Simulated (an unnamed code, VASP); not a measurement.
# Cross-check of TaCl3O between VASP and the unnamed code, part 2 of 2

Aim: how closely do two programs agree when they are given the same cell, functional and k mesh? Of the first pair: The structure shown is the start of the unnamed-code relaxation below; VASP solves that cell, so the two are compared at the walk's first step.

VASP 6.6.1 and the unnamed code.

So far: The structure; the unnamed code: relaxation, PBE; VASP: single point, PBE, start cell, pair 1.

### Step 3. VASP: single point, PBE, start cell, pair 1 (continued)

Level of this step: PBE; plane waves and PAW (Ta_pv, Cl, O) (VASP).

Numbers of over 12 decimals in the logs are rounded to 6 here.

From OUTCAR (step 3):

```text
ion  position               nearest neighbor table
   1  0.000  0.000  0.294-   4 2.47   2 2.47   5 2.51   5 2.51   3 2.67   3 2.67
   2  0.000  0.000  0.367-   1 2.47
   3  0.500  0.000  0.294-   1 2.67   1 2.67
   4  0.000  0.000  0.221-   1 2.47
   5  0.500  0.500  0.294-   1 2.51   1 2.51

  LATTYP: Found a simple orthorhombic cell.
 ALAT       =     5.0293830000
 B/A-ratio  =     1.0598582371
 C/A-ratio  =     6.6982765083

 Subroutine GETGRP returns: Found  8 space group operations
 (whereof  4 operations were pure point group operations)

The static configuration has the point symmetry C_2v.
 The point group associated with its full space group is D_2h.

 Found     16 irreducible k-points:

   k-points           NKPTS =     16   k-points in BZ     NKDIM =     16   number of bands    NBANDS=     25

   dimension x,y,z NGX =    40 NGY =   56 NGZ =  252
   dimension x,y,z NGXF=    80 NGYF=  112 NGZF=  504

   ENCUT  =  520.0 eV  38.22 Ry    6.18 a.u.   9.91 13.63 62.64*2*pi/ulx,y,z

   NELECT =      38.0000    total number of electrons

 k-points in reciprocal lattice and weights: Automatic mesh
   0.00000000  0.00000000  0.00000000       0.020
   0.14285714  0.00000000  0.00000000       0.082
   0.28571429  0.00000000  0.00000000       0.082
   0.42857143  0.00000000  0.00000000       0.082
   0.00000000  0.14285714  0.00000000       0.041
   0.14285714  0.14285714  0.00000000       0.041
   0.28571429  0.14285714  0.00000000       0.082
   0.42857143  0.14285714  0.00000000       0.082
  -0.28571429  0.14285714  0.00000000       0.082
[...]
0.00000000  0.42857143  0.00000000       0.041
   0.42857143  0.42857143  0.00000000       0.041

 dipolmoment           0.000000      0.000000     -0.000008 electrons x Angstroem

 average (electrostatic) potential at core
       1 -51.3894       2-100.6264       3-101.4888       4-100.6264       5 -79.7598

 E-fermi :  -5.8745

 k-point     1 :       0.0000    0.0000    0.0000
  band No.  band energies     occupation
    ...
     15      -7.6818      2.00000
     16      -7.5492      2.00000
     17      -7.0636      2.00000
     18      -6.3085      1.99966
     19      -6.1567      1.99295
     20      -5.7827      0.27541
     21      -5.3383      0.00004
     22      -5.0559      0.00000
     23      -4.6430      0.00000
     24      -4.1578      0.00000
    ...

 k-point     2 :       0.1429    0.0000    0.0000
  band No.  band energies     occupation
    ...
     15      -7.7825      2.00000
     16      -7.6268      2.00000
     17      -7.3643      2.00000
     18      -6.5619      2.00000
     19      -6.1544      1.99262
     20      -5.3346      0.00004
     21      -4.9866      0.00000
     22      -4.6713      0.00000
     23      -4.5399      0.00000
     24      -3.4919      0.00000
    ...

 k-point     3 :       0.2857    0.0000    0.0000
  band No.  band energies     occupation
    ...
     15      -7.7151      2.00000
     16      -7.5817      2.00000
     17      -7.5197      2.00000
     18      -6.6090      2.00000
     19      -6.1654      1.99408
     20      -4.8028      0.00000
     21      -4.7270      0.00000
     22      -4.3031      0.00000
     23      -3.3181      0.00000
     24      -2.3900      0.00000
    ...

  Total       -7.4845724    -21.1138126    -11.8590290      0.0000000      0.0000000      0.0000000
  in kB      -13.2776921    -37.4560750    -21.0380137      0.0000000      0.0000000      0.0000000
  external PRESSURE =     -23.9239269 kB  Pullay stress =       0.0000000 kB

  energy-cutoff  :      520.00
  volume of cell :      903.14
      direct lattice vectors                 reciprocal lattice vectors
     5.330433000  0.000000000  0.000000000     0.187602020 -0.198831547  0.000000000
     5.330433000  5.029383000  0.000000000     0.000000000  0.198831547  0.000000000
     0.000000000  0.000000000 33.688198000     0.000000000  0.000000000  0.029683986

 POSITION                                       TOTAL-FORCE (eV/Angst)
 -----------------------------------------------------------------------------------
      0.00000      0.00000      9.90373        -0.000000      0.000000     -0.000000
      0.00000      0.00000     12.37579        -0.000000      0.000000     -2.386280
      2.66522      0.00000      9.90373         0.000000      0.000000     -0.000000
      0.00000      0.00000      7.43169         0.000000      0.000000      2.386280
      5.33043      2.51469      9.90373         0.000000      0.000000     -0.000000
 -----------------------------------------------------------------------------------
    total drift:                                0.000359      0.000531     -0.001128

  FREE ENERGIE OF THE ION-ELECTRON SYSTEM (eV)
  ---------------------------------------------------
  free  energy   TOTEN  =       -25.7882996077 eV

  energy  without entropy=      -25.7853386667  energy(sigma->0) =      -25.78681914

 vacuum level on the upper side and lower side of the slab         0.998         0.998

 total charge
# of ion       s       p       d       tot
------------------------------------------
    1        0.242   6.095   1.793   8.129
    2        1.608   3.445   0.000   5.052
    3        1.588   3.487   0.000   5.076
    4        1.608   3.445   0.000   5.052
    5        1.574   3.173   0.000   4.746
--------------------------------------------------
tot          6.619  19.644   1.793  28.056

[... 3 further parts left out ...]
```

### Step 4. Differences

Known differences besides the potentials themselves: the unnamed code cuts the interaction across the vacuum, VASP repeats the sheet with a dipole correction (LDIPOL); the data sets hold 40 valence electrons in the unnamed code (on its default PAW (the set named soft_2) files) and 38 in VASP; the cutoff is 420 eV in the unnamed code and 520 eV in VASP. Total energies have different zeros and are not compared.

Forces (eV/Å; atoms numbered as in POSCAR):

| atom | unnamed code x, y, z | VASP x, y, z |
| --- | --- | --- |
| Ta1 | 0.000, 0.000, 0.000 | 0.000, 0.000, 0.000 |
| Cl2 | 0.000, 0.000, -2.384 | 0.000, 0.000, -2.386 |
| Cl3 | 0.000, 0.000, 0.000 | 0.000, 0.000, 0.000 |
| Cl4 | 0.000, 0.000, 2.384 | 0.000, 0.000, 2.386 |
| O5 | 0.000, 0.000, 0.000 | 0.000, 0.000, 0.000 |

The forces differ by 0.8 meV/Å r.m.s., which is 0.1 % of the r.m.s. force of 0.871 eV/Å (both taken over all components). Where the cell holds vacuum, a pressure given here is an average over it and none of the material.

### Step 5. The unnamed code: relaxation, PBE

This run makes the geometry at which the two programs are then compared.

The structure compared here is the end of the unnamed-code relaxation.

This is the run of step 2 again, met here at its other cell.

### Step 6. VASP: single point, PBE, relaxed cell, pair 2

The same cell, functional, mesh and smearing now go to VASP, with its own data sets.

INCAR

```
SYSTEM = TaCl3O
PREC = Accurate
ENCUT = 520
EDIFF = 1E-06
NELM = 120
ISMEAR = -1
SIGMA = 0.05
LREAL = .FALSE.
ALGO = Normal
GGA = PE
NBANDS = 25
LASPH = .TRUE.
LORBIT = 11
LWAVE = .FALSE.
LCHARG = .FALSE.
ISIF = 2
LDIPOL = .TRUE.
IDIPOL = 3
DIPOL = 0.5 0.5 0.294
LVHAR = .TRUE.
GGA_COMPAT = .FALSE.
EFERMI = MIDGAP
NELMDL = -8
KPAR = 2
```

POSCAR

```
TaCl3O
1.0
    4.9832620352      0.0000000000      0.0000000000
    4.9832620352      3.8653881772      0.0000000000
    0.0000000000      0.0000000000     33.6881984299
Ta Cl O
1 3 1
Direct
    0.0000000000      0.0000000000      0.2939823402
    0.0000000000      0.0000000000      0.3631067198
    0.5000000000      0.0000000000      0.2939823402
    0.0000000000      0.0000000000      0.2248579606
    0.5000000000      0.5000000000      0.2939823402
```

KPOINTS

```
Automatic mesh
0
Gamma
7 7 1
0 0 0
```

The projector-augmented-wave data sets are Ta_pv, Cl and O (PBE family, release 64).

Command:

```bash
$ mpirun -np 2 vasp_std
```

What it wrote:

```text
[... set-up lines as in an earlier step ...]
 entering main loop
       N       E                     dE             d eps       ncg     rms          rms(c)
DAV:   1     0.324110195883E+03    0.32411E+03   -0.14024E+04   992   0.105E+03
DAV:   2     0.349573427749E+02   -0.28915E+03   -0.27967E+03  1271   0.205E+02
DAV:   3    -0.339084549372E+02   -0.68866E+02   -0.68684E+02   917   0.109E+02
DAV:   4    -0.361740412119E+02   -0.22656E+01   -0.22478E+01  1092   0.236E+01
[...]
DAV:  24    -0.305667401530E+02   -0.40442E-05   -0.18870E-07   814   0.197E-03    0.383E-04
DAV:  25    -0.305667425073E+02   -0.23543E-05   -0.53040E-08   816   0.103E-03    0.782E-04
DAV:  26    -0.305667433776E+02   -0.87034E-06   -0.85699E-09   813   0.511E-04
   1 F= -.30566743E+02 E0= -.30566743E+02  d E =-.241670E-07
```

Parts of OUTCAR (step 6):

```text
  Total       -0.0763194      0.3010321     -0.0574178      0.0000000      0.0000000      0.0000000
  in kB       -0.1884348      0.7432565     -0.1417662      0.0000000      0.0000000      0.0000000
  external PRESSURE =       0.1376852 kB  Pullay stress =       0.0000000 kB

 POSITION                                       TOTAL-FORCE (eV/Angst)
 -----------------------------------------------------------------------------------
      0.00000      0.00000      9.90374         0.000000      0.000000     -0.000000
      0.00000      0.00000     12.23241         0.000000      0.000000      0.001525
      2.49163      0.00000      9.90374         0.000000      0.000000     -0.000000
      0.00000      0.00000      7.57506        -0.000000      0.000000     -0.001525
      4.98326      1.93269      9.90374         0.000000      0.000000      0.000000
 -----------------------------------------------------------------------------------
    total drift:                               -0.000000      0.000000     -0.000040

  FREE ENERGIE OF THE ION-ELECTRON SYSTEM (eV)
  ---------------------------------------------------
  free  energy   TOTEN  =       -30.5667433776 eV

  energy  without entropy=      -30.5667433535  energy(sigma->0) =      -30.56674337

[... 1 part as in an earlier step ...]

[... 2 further parts left out ...]
[key lines of the parts left out:]
E-fermi :  -5.7105
```

### Step 7. Differences

What differs besides the data sets and the points named for the pairs above, as far as they apply: the data sets hold 40 valence electrons in the unnamed code (on its default PAW (the set named soft_2) files) and 38 in VASP. Total energies have different zeros and are not compared.

Compared:

| quantity | unnamed code | VASP | difference |
| --- | --- | --- | --- |
| gap on the k mesh (eV) | 1.663 | 1.645 | +0.018 |

A gap on the mesh is an upper bound, since the band edges may lie between its points; neither run holds spin-orbit coupling, which can move the band edges of a compound of Ta. Where the cell holds vacuum, a pressure given here is an average over it and none of the material.

### Step 8. Summary of results

* r.m.s. force difference (single point, PBE, start cell, pair 1): 0.094 % of the r.m.s. force
* difference in gap on the k mesh (single point, PBE, relaxed cell, pair 2): 0.018 eV

**Reading.** The difference in gap on the k mesh is 0.018 eV (single point, PBE, relaxed cell, pair 2), within the 0.08 eV picked in this series as the mark of a large difference. The data sets hold unlike numbers of valence electrons (40 in the unnamed code and 38 in VASP), so part of the differences may come from the potentials. How closely two codes agree says nothing of how well the functional describes the real material.

[Lines on the potential files, build, host, timing and source positions are cut from VASP's logs without a mark.]

[Logs are printed without paths, hosts, clocks, repeated set-up lines and the standing remarks that a program may print on its own settings, such as how far it seeks lower states.]

[Hosts, paths, dates, database ids (printed as entryN), source tags and the programs' standing remarks are cut or masked in the printed files.]

[VASP runs that did not converge can be left out without a line of their own.]
